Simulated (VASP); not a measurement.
# CsMg3 (Pmm2) in VASP: reference runs

How does CsMg3 come out in PBE? The cell is run as given and disturbed.

Program: VASP 6.6.1. These are calculated values, not measurements. Logs are shortened: lines on timing, memory, paths and dates and some standing lists are left out, and cuts for length are marked.

## Step 1: Starting point

It takes space group Pmm2 (No. 25, orthorhombic). The conventional cell has a = 3.753 Å, b = 4.901 Å, c = 8.435 Å, α = 90.00°, β = 90.00°, γ = 90.00°. Cs (site symmetry mm2) is surrounded by 2 Cs at 3.75 Å and 6 Mg at 4.05 to 4.09 Å. Mg (site symmetry mm2) has 6 Mg at 3.15 to 3.17 Å as nearest neighbours. Mg (site symmetry mm2) has 4 Mg at 3.05 to 3.15 Å as nearest neighbours. Around Mg (site symmetry mm2) lie 6 Mg at 3.05 to 3.17 Å.

The cell comes from a database or a generator and needn't be the stable form of this composition.

## Step 2: Single point, PBE

INCAR reads:

```
ALGO = Normal
EDIFF = 1E-7
ENCUT = 520
GGA = PE
ISIF = 2
ISMEAR = -1
LASPH = True
LCHARG = False
LREAL = False
LWAVE = False
NBANDS = 16
NELM = 60
PREC = Accurate
SIGMA = 0.05
```

KPOINTS reads:

```
k-points
0
Gamma
  7 6 3
```

POSCAR reads:

```
CsMg3
1.0
    3.7526040000      0.0000000000      0.0000000000
    0.0000000000      4.9007570000      0.0000000000
    0.0000000000      0.0000000000      8.4345170000
Cs Mg
1 3
Direct
    0.5000000000      0.0000000000      0.1375930000
    0.5000000000      0.5000000000      0.7490380000
    0.0000000000      0.5000000000      0.4491800000
    0.0000000000      0.0000000000      0.6641890000
```

Potentials or basis: VASP PAW PBE potentials, release 64 (Cs_sv, Mg).

Run with:

```sh
cat potpaw_PBE.64/Cs_sv/POTCAR potpaw_PBE.64/Mg/POTCAR > POTCAR
mpirun -np 1 vasp_std > vasp.out
```

OUTCAR:

```text
EDIFF = 1E-7
   ENCUT = 520
   GGA = PE
   ISIF = 2
   ISMEAR = -1
   LASPH = True
   LREAL = False
   NELM = 60
   PREC = Accurate

 ion  position               nearest neighbor table
   1  0.500  0.000  0.138-
   2  0.500  0.500  0.749-   3 3.15   3 3.15   4 3.17   4 3.17   4 3.17   4 3.17
   3  0.000  0.500  0.449-   4 3.05   4 3.05   2 3.15   2 3.15
   4  0.000  0.000  0.664-   3 3.05   3 3.05   2 3.17   2 3.17   2 3.17   2 3.17

  LATTYP: Found a simple orthorhombic cell.
 ALAT       =     3.7526040000
 B/A-ratio  =     1.3059616735
 C/A-ratio  =     2.2476437695

  Lattice vectors:

 A1 = (   3.7526040000,   0.0000000000,   0.0000000000)
 A2 = (   0.0000000000,   4.9007570000,   0.0000000000)
 A3 = (   0.0000000000,   0.0000000000,   8.4345170000)

Analysis of symmetry for initial positions (statically):
=====================================================================
 Subroutine PRICEL returns:
 Original cell was already a primitive cell.

 Routine SETGRP: Setting up the symmetry group for a
 simple orthorhombic supercell.

 Subroutine GETGRP returns: Found  4 space group operations
 (whereof  4 operations were pure point group operations)
 out of a pool of  8 trial point group operations.

The static configuration has the point symmetry C_2v.

Analysis of symmetry for dynamics (positions and initial velocities):
=====================================================================
 Subroutine PRICEL returns:
 Original cell was already a primitive cell.

 Routine SETGRP: Setting up the symmetry group for a
 simple orthorhombic supercell.

 Subroutine GETGRP returns: Found  4 space group operations
 (whereof  4 operations were pure point group operations)
 out of a pool of  8 trial point group operations.

The dynamic configuration has the point symmetry C_2v.

 Subroutine INISYM returns: Found  4 space group operations
 (whereof  4 operations are pure point group operations),
 and found     1 'primitive' translations

----------------------------------------------------------------------------------------

                                     Primitive cell

  volume of cell :     155.1158

  direct lattice vectors                    reciprocal lattice vectors
     3.752604000  0.000000000  0.000000000     0.266481622  0.000000000  0.000000000
     0.000000000  4.900757000  0.000000000     0.000000000  0.204050109  0.000000000
     0.000000000  0.000000000  8.434517000     0.000000000  0.000000000  0.118560434

  length of vectors
     3.752604000  4.900757000  8.434517000     0.266481622  0.204050109  0.118560434

  position of ions in fractional coordinates (direct lattice)
     0.500000000  0.000000000  0.137593000
     0.500000000  0.500000000  0.749038000
     0.000000000  0.500000000  0.449180000
     0.000000000  0.000000000  0.664189000

  ion indices of the primitive-cell ions
   primitive index   ion index
                 1           1
                 2           2
                 3           3
                 4           4

----------------------------------------------------------------------------------------

 KPOINTS: k-points

Automatic generation of k-mesh.
 Grid dimensions read from file:
 generate k-points for:    7    6    3

 Generating k-lattice:

  Cartesian coordinates                     Fractional coordinates (reciprocal lattice)
     0.038068803  0.000000000  0.000000000     0.142857143  0.000000000  0.000000000
     0.000000000  0.034008351  0.000000000     0.000000000  0.166666667  0.000000000
     0.000000000  0.000000000  0.039520145     0.000000000  0.000000000  0.333333333

  Length of vectors
     0.038068803  0.034008351  0.039520145

  Shift w.r.t. Gamma in fractional coordinates (k-lattice)
     0.000000000  0.000000000  0.000000000

 Subroutine IBZKPT returns following result:
 ===========================================

 Found     32 irreducible k-points:

 Following reciprocal coordinates:
            Coordinates               Weight
  0.000000  0.000000  0.000000      1.000000
  0.142857  0.000000  0.000000      2.000000
  0.285714  0.000000  0.000000      2.000000
  0.428571  0.000000  0.000000      2.000000
  0.000000  0.166667  0.000000      2.000000
  0.142857  0.166667  0.000000      4.000000
[... 16 lines left out ...]
  0.285714  0.166667  0.333333      8.000000
  0.428571  0.166667  0.333333      8.000000
 [... further k-points ...]
   k-points           NKPTS =     32   k-points in BZ     NKDIM =     32   number of bands    NBANDS=     16
   number of dos      NEDOS =    301   number of ions     NIONS =      4
   total plane-waves  NPLWV =  64512
   dimension x,y,z NGX =    28 NGY =   36 NGZ =   64
   dimension x,y,z NGXF=    56 NGYF=   72 NGZF=  128
   ions per type =               1   3
   NGX,Y,Z   is equivalent  to a cutoff of  12.40, 12.21, 12.61 a.u.
   NGXF,Y,Z  is equivalent  to a cutoff of  24.81, 24.42, 25.23 a.u.
 SYSTEM =  unknown system
   PREC   = accura    normal or accurate (medium, high low for compatibility)
   ISTART =      0    job   : 0-new  1-cont  2-samecut
   ICHARG =      2    charge: 1-file 2-atom 10-const
   ISPIN  =      1    spin polarized calculation?
   LNONCOLLINEAR =      F non collinear calculations
   LSORBIT =      F    spin-orbit coupling
   LASPH  =      T    aspherical Exc in radial PAW
   ENCUT  =  520.0 eV  38.22 Ry    6.18 a.u.   6.98  9.11 15.68*2*pi/ulx,y,z
   NELM   =     60;   NELMIN=  2; NELMDL= -5     # of ELM steps
   EDIFF  = 0.1E-06   stopping-criterion for ELM
   LREAL  =      F    real-space projection
   EDIFFG = 0.1E-05   stopping-criterion for IOM
   NSW    =      0    number of steps for IOM
   IBRION =     -1    ionic relax: 0-MD 1-quasi-New 2-CG
   NFREE  =      0    steps in history (QN), initial steepest desc. (CG)
   ISIF   =      2    stress and relaxation
   ISYM   =      2    0-nonsym 1-usesym 2-fastsym
   POTIM  = 0.5000    time-step for ionic-motion
   TEBEG  =    0.0;   TEEND  =   0.0 temperature during run
   PSTRESS=    0.0 pullay stress
   NELECT =      15.0000    total number of electrons
   NUPDOWN=      -1.0000    fix difference up-down
   EMIN   =  10.00;   EMAX   =-10.00  energy-range for DOS
   EFERMI =   0.00;   METHOD = LEGACY
   ISMEAR =    -1;   SIGMA  =   0.05  broadening in eV -4-tet -1-fermi 0-gaus
   EFERMI_NEDOS =   21; number of points for ismear=-14 and -15
   IALGO  =     38    algorithm
   IMIX   =      4    mixing-type and parameters
     AMIX     =   0.40;   BMIX     =  1.00
     AMIX_MAG =   1.60;   BMIX_MAG =  1.00
  volume/ion in A,a.u.               =      38.78       261.69
  Fermi-wavevector in a.u.,A,eV,Ry     =   0.751427  1.419990  7.682419  0.564642
  Thomas-Fermi vector in A             =   1.848405
   LORBIT       =      0    0 simple, 1 ext, 2 COOP (PROOUT), +10 PAW based schemes
   GGA     = PE    functional components
   LHFCALC =     F    Hartree Fock is set to
   AEXX    =    0.0000 exact exchange contribution
   IVDW    =     0    specifies the selected vdW correction
   LEPSILON=     F    determine dielectric tensor
   LRPA    =     F    only Hartree local field effects (RPA)
 non-spin polarized calculation
  energy-cutoff  :      520.00
  volume of cell :      155.12
 maximum number of plane-waves:      4210
 NGX is ok and might be reduce to    28
   NGX = 13   NGY = 19   NGZ = 31

 number of electron      15.0000003 magnetization

 Free energy of the ion-electron system (eV)
  ---------------------------------------------------
  ext. energy  EPLUGINS =         0.00000000
  ---------------------------------------------------
  free energy    TOTEN  =        -4.33612611 eV

  energy without entropy =       -4.31074363  energy(sigma->0) =       -4.32343487

 E-fermi :   1.5813     XC(G=0):  -7.3859

 val. band max:        1.5691175172   @ k =   0.2857   0.1667   0.3333
 cond. band min:       1.5816866005   @ k =   0.2857   0.5000   0.3333
 fundamental gap:      0.0125690833
 Fermi energy:         1.5813464013

 k-point     1 :       0.0000    0.0000    0.0000
  band No.  band energies     occupation
      1     -21.7354      2.00000
      2      -8.5637      2.00000
      3      -8.4698      2.00000
      4      -7.8419      2.00000
      5      -3.9148      2.00000
      6      -0.7082      2.00000
[... 8 lines left out ...]
     15       6.6188      0.00000
     16       7.0866      0.00000

 k-point     2 :       0.1429    0.0000    0.0000
  band No.  band energies     occupation
      1     -21.7019      2.00000
      2      -8.5164      2.00000
      3      -8.4295      2.00000
      4      -8.1920      2.00000
      5      -3.6936      2.00000
      6      -0.5373      2.00000
[... 8 lines left out ...]
     15       5.3154      0.00000
     16       6.3493      0.00000

 k-point     3 :       0.2857    0.0000    0.0000
  band No.  band energies     occupation
      1     -21.6247      2.00000
      2      -8.8783      2.00000
      3      -8.4055      2.00000
      4      -8.3363      2.00000
      5      -3.0434      2.00000
      6      -0.0695      2.00000
[... 8 lines left out ...]
     15       5.1376      0.00000
     16       5.7169      0.00000

 k-point     4 :       0.4286    0.0000    0.0000
  band No.  band energies     occupation
      1     -21.5608      2.00000
      2      -9.3588      2.00000
      3      -8.3126      2.00000
      4      -8.2586      2.00000
      5      -1.9962      2.00000
      6      -0.4596      2.00000
[... 8 lines left out ...]
     15       5.3566      0.00000
     16       5.5496      0.00000
[... 324 lines left out ...]
 k-point    22 :       0.1429    0.1667    0.3333
  band No.  band energies     occupation
      1     -21.6995      2.00000
      2      -8.5103      2.00000
      3      -8.4914      2.00000
      4      -8.1867      2.00000
      5      -3.4377      2.00000
      6      -0.8944      2.00000
[... 8 lines left out ...]
     15       6.0357      0.00000
     16       6.6054      0.00000

 k-point    23 :       0.2857    0.1667    0.3333
  band No.  band energies     occupation
      1     -21.6224      2.00000
      2      -8.8710      2.00000
      3      -8.3996      2.00000
      4      -8.3917      2.00000
      5      -2.8154      2.00000
      6      -0.2776      2.00000
[... 8 lines left out ...]
     15       5.4257      0.00000
     16       5.7256      0.00000

 k-point    24 :       0.4286    0.1667    0.3333
  band No.  band energies     occupation
      1     -21.5587      2.00000
      2      -9.3501      2.00000
      3      -8.3095      2.00000
      4      -8.3064      2.00000
      5      -1.8204      2.00000
      6      -0.2762      2.00000
[... 8 lines left out ...]
     15       5.6288      0.00000
     16       6.0615      0.00000

 [... further k-points ...]

------------------------ aborting loop because EDIFF is reached ----------------------------------------

  FORCE on cell =-STRESS in cart. coord.  units (eV):
  Direction    XX          YY          ZZ          XY          YZ          ZX
  --------------------------------------------------------------------------------------
  -------------------------------------------------------------------------------------
  Total       -0.6062139      0.5707779      0.0529895      0.0000000      0.0000000      0.0000000
  in kB       -6.2615278      5.8955134      0.5473237      0.0000000      0.0000000      0.0000000
  external PRESSURE =       0.0604364 kB  Pullay stress =       0.0000000 kB

 VOLUME and BASIS-vectors are now :
 -----------------------------------------------------------------------------
  energy-cutoff  :      520.00
  volume of cell :      155.12
      direct lattice vectors                 reciprocal lattice vectors
     3.752604000  0.000000000  0.000000000     0.266481622  0.000000000  0.000000000
     0.000000000  4.900757000  0.000000000     0.000000000  0.204050109  0.000000000
     0.000000000  0.000000000  8.434517000     0.000000000  0.000000000  0.118560434

 POSITION                                       TOTAL-FORCE (eV/Angst)
 -----------------------------------------------------------------------------------
      1.87630      0.00000      1.16053         0.000000      0.000000     -0.005865
      1.87630      2.45038      6.31777         0.000000      0.000000     -0.060500
      0.00000      2.45038      3.78862         0.000000      0.000000     -0.008654
      0.00000      0.00000      5.60211         0.000000      0.000000      0.075018
 -----------------------------------------------------------------------------------
    total drift:                                0.000000      0.000000     -0.000295

  FREE ENERGIE OF THE ION-ELECTRON SYSTEM (eV)
  ---------------------------------------------------
  free  energy   TOTEN  =        -4.3361261110 eV

  energy  without entropy=       -4.3107436318  energy(sigma->0) =       -4.32343487
```

Run time: 1.8 min. Hardware: 1 thread of Intel Xeon Platinum 8175M at 2.50GHz (Skylake/Cascade Lake), shared host; peak memory 0.28 GiB.

What came out:

* Free energy: -4.3361 eV
* Pressure: 0.0 GPa
* Largest force: 0.075 eV/Å
* Band gap on the k mesh: none (metal or under the smearing width)

Forces in eV/Å, atoms in the order of the input:
```
Cs   0.000  0.000 -0.006
Mg   0.000  0.000 -0.060
Mg   0.000  0.000 -0.009
Mg   0.000  0.000  0.075
```

## Step 3: Single point, PBE (atoms moved at random, drawn with an rms of 0.05 Å)

INCAR reads:

```
ALGO = Normal
EDIFF = 1E-7
ENCUT = 520
GGA = PE
ISIF = 2
ISMEAR = -1
LASPH = T
LCHARG = T
LELF = T
LREAL = F
LVHAR = T
LWAVE = F
NBANDS = 16
NELM = 60
PREC = Accurate
SIGMA = 0.05
```

KPOINTS is that of step 2.

POSCAR reads:

```
CsMg3
1.0
    3.7526040000      0.0000000000      0.0000000000
    0.0000000000      4.9007570000      0.0000000000
    0.0000000000      0.0000000000      8.4345170000
Cs Mg
1 3
Direct
    0.4936080000      0.0057660000      0.1364160000
    0.5025820000      0.4990640000      0.7461350000
    0.0027850000      0.4967780000      0.4505730000
    0.0058480000      0.0041100000      0.6629780000
```

Potentials or basis: VASP PAW PBE potentials, release 64 (Cs_sv, Mg).

Run with:

```sh
cat potpaw_PBE.64/Cs_sv/POTCAR potpaw_PBE.64/Mg/POTCAR > POTCAR
mpirun -np 1 vasp_std > vasp.out
```

OUTCAR:

```text
EDIFF = 1E-7
   ENCUT = 520
   GGA = PE
   ISIF = 2
   ISMEAR = -1
   LASPH = T
   LREAL = F
   NELM = 60
   PREC = Accurate

 ion  position               nearest neighbor table
   1  0.494  0.006  0.136-
   2  0.503  0.499  0.746-   3 3.12   3 3.12   4 3.14   4 3.15   4 3.18   4 3.19
   3  0.003  0.497  0.451-   4 3.01   4 3.06   2 3.12   2 3.12
   4  0.006  0.004  0.663-   3 3.01   3 3.06   2 3.14   2 3.15   2 3.18   2 3.19

  LATTYP: Found a simple orthorhombic cell.
 ALAT       =     3.7526040000
 B/A-ratio  =     1.3059616735
 C/A-ratio  =     2.2476437695

  Lattice vectors:

 A1 = (   3.7526040000,   0.0000000000,   0.0000000000)
 A2 = (   0.0000000000,   4.9007570000,   0.0000000000)
 A3 = (   0.0000000000,   0.0000000000,   8.4345170000)

Analysis of symmetry for initial positions (statically):
=====================================================================
 Subroutine PRICEL returns:
 Original cell was already a primitive cell.

 Routine SETGRP: Setting up the symmetry group for a
[... 167 lines left out ...]
  ---------------------------------------------------
  free energy    TOTEN  =        -4.33344621 eV

  energy without entropy =       -4.30829360  energy(sigma->0) =       -4.32086991

 E-fermi :   1.5851     XC(G=0):  -7.3815

 val. band max:        1.5713613960   @ k =   0.1429  -0.3333   0.0000
 cond. band min:       1.5871876254   @ k =   0.2857   0.5000  -0.3333
 fundamental gap:      0.0158262294
 Fermi energy:         1.5850781932

 k-point     1 :       0.0000    0.0000    0.0000
  band No.  band energies     occupation
      1     -21.7479      2.00000
      2      -8.5727      2.00000
      3      -8.4817      2.00000
      4      -7.8540      2.00000
      5      -3.9298      2.00000
      6      -0.6943      2.00000
[... 433 lines left out ...]
      3      -8.4414      2.00000
      4      -8.2035      2.00000
      5      -3.6150      2.00000
      6      -1.0572      2.00000
[... 8 lines left out ...]
     15       5.9217      0.00000
     16       6.2975      0.00000

 [... further k-points ...]
[... 5 lines left out ...]
  --------------------------------------------------------------------------------------
  -------------------------------------------------------------------------------------
  Total       -0.4444481      0.5621200      0.1025575      0.0005176     -0.0330532     -0.0206738
  in kB       -4.5906637      5.8060860      1.0593072      0.0053458     -0.3414037     -0.2135383
  external PRESSURE =       0.7582432 kB  Pullay stress =       0.0000000 kB

 VOLUME and BASIS-vectors are now :
 -----------------------------------------------------------------------------
  energy-cutoff  :      520.00
  volume of cell :      155.12
      direct lattice vectors                 reciprocal lattice vectors
     3.752604000  0.000000000  0.000000000     0.266481622  0.000000000  0.000000000
     0.000000000  4.900757000  0.000000000     0.000000000  0.204050109  0.000000000
     0.000000000  0.000000000  8.434517000     0.000000000  0.000000000  0.118560434

 POSITION                                       TOTAL-FORCE (eV/Angst)
 -----------------------------------------------------------------------------------
      1.85232      0.02826      1.15060         0.009334     -0.028271      0.000694
      1.88599      2.44579      6.29329         0.015749      0.054015     -0.020643
      0.01045      2.43459      3.80037        -0.010891      0.078155     -0.068638
      0.02195      0.02014      5.59190        -0.014193     -0.103898      0.088587
 -----------------------------------------------------------------------------------
    total drift:                                0.000074      0.000013     -0.000077

  FREE ENERGIE OF THE ION-ELECTRON SYSTEM (eV)
  ---------------------------------------------------
  free  energy   TOTEN  =        -4.3334462146 eV

  energy  without entropy=       -4.3082935958  energy(sigma->0) =       -4.32086991
```

OSZICAR:

```text
N       E                     dE             d eps       ncg     rms          rms(c)
DAV:   1     0.643208754115E+02    0.64321E+02   -0.46986E+03  2048   0.674E+02
DAV:   2     0.290606927847E+01   -0.61415E+02   -0.57353E+02  2864   0.110E+02
DAV:   3    -0.431916776333E+01   -0.72252E+01   -0.72016E+01  2816   0.366E+01
DAV:   4    -0.441168633398E+01   -0.92519E-01   -0.92511E-01  2472   0.527E+00
DAV:   5    -0.441231248879E+01   -0.62615E-03   -0.62614E-03  2800   0.476E-01    0.120E+00
DAV:   6    -0.434562200891E+01    0.66690E-01   -0.44045E-02  2856   0.805E-01    0.704E-01
DAV:   7    -0.433438214455E+01    0.11240E-01   -0.28131E-02  2912   0.695E-01    0.287E-01
DAV:   8    -0.433402078397E+01    0.36136E-03   -0.80329E-03  2504   0.391E-01    0.619E-02
DAV:   9    -0.433342126108E+01    0.59952E-03   -0.10561E-03  2616   0.124E-01    0.246E-02
DAV:  10    -0.433344514017E+01   -0.23879E-04   -0.12331E-04  2648   0.514E-02    0.105E-02
DAV:  11    -0.433344574514E+01   -0.60497E-06   -0.13142E-05  2656   0.155E-02    0.293E-03
DAV:  12    -0.433344613257E+01   -0.38743E-06   -0.19897E-06  2528   0.640E-03    0.611E-04
DAV:  13    -0.433344621460E+01   -0.82028E-07   -0.83544E-08  2520   0.136E-03
   1 F= -.43334462E+01 E0= -.43208699E+01  d E =-.251526E-01
```

Wall time 3.3 min (1 thread of Intel Xeon Platinum 8175M at 2.50GHz (Skylake/Cascade Lake), shared host); peak memory 0.34 GiB.

Results:

| Item | Value |
| --- | --- |
| Free energy | -4.3334 eV |
| Pressure | 0.1 GPa |
| Largest force | 0.137 eV/Å |
| Band gap on the k mesh | none (metal or under the smearing width) |

Forces in eV/Å, atoms in the order of the input:
```
Cs   0.009 -0.028  0.001
Mg   0.016  0.054 -0.021
Mg  -0.011  0.078 -0.069
Mg  -0.014 -0.104  0.089
```

Stress tensor (GPa, compression positive):
```
-0.46  0.00 -0.02
 0.00  0.58 -0.03
-0.02 -0.03  0.11
```

Levels at points of the mesh, in eV from the Fermi level:
```tsv
k point	band 5	band 6	band 7	band 8	band 9	band 10
(0.00, 0.00, 0.00)	-5.51	-2.28	-1.18	0.18	0.94	1.89
(0.00, 0.50, 0.00)	-4.25	-3.58	-1.84	-0.13	0.46	1.17
```
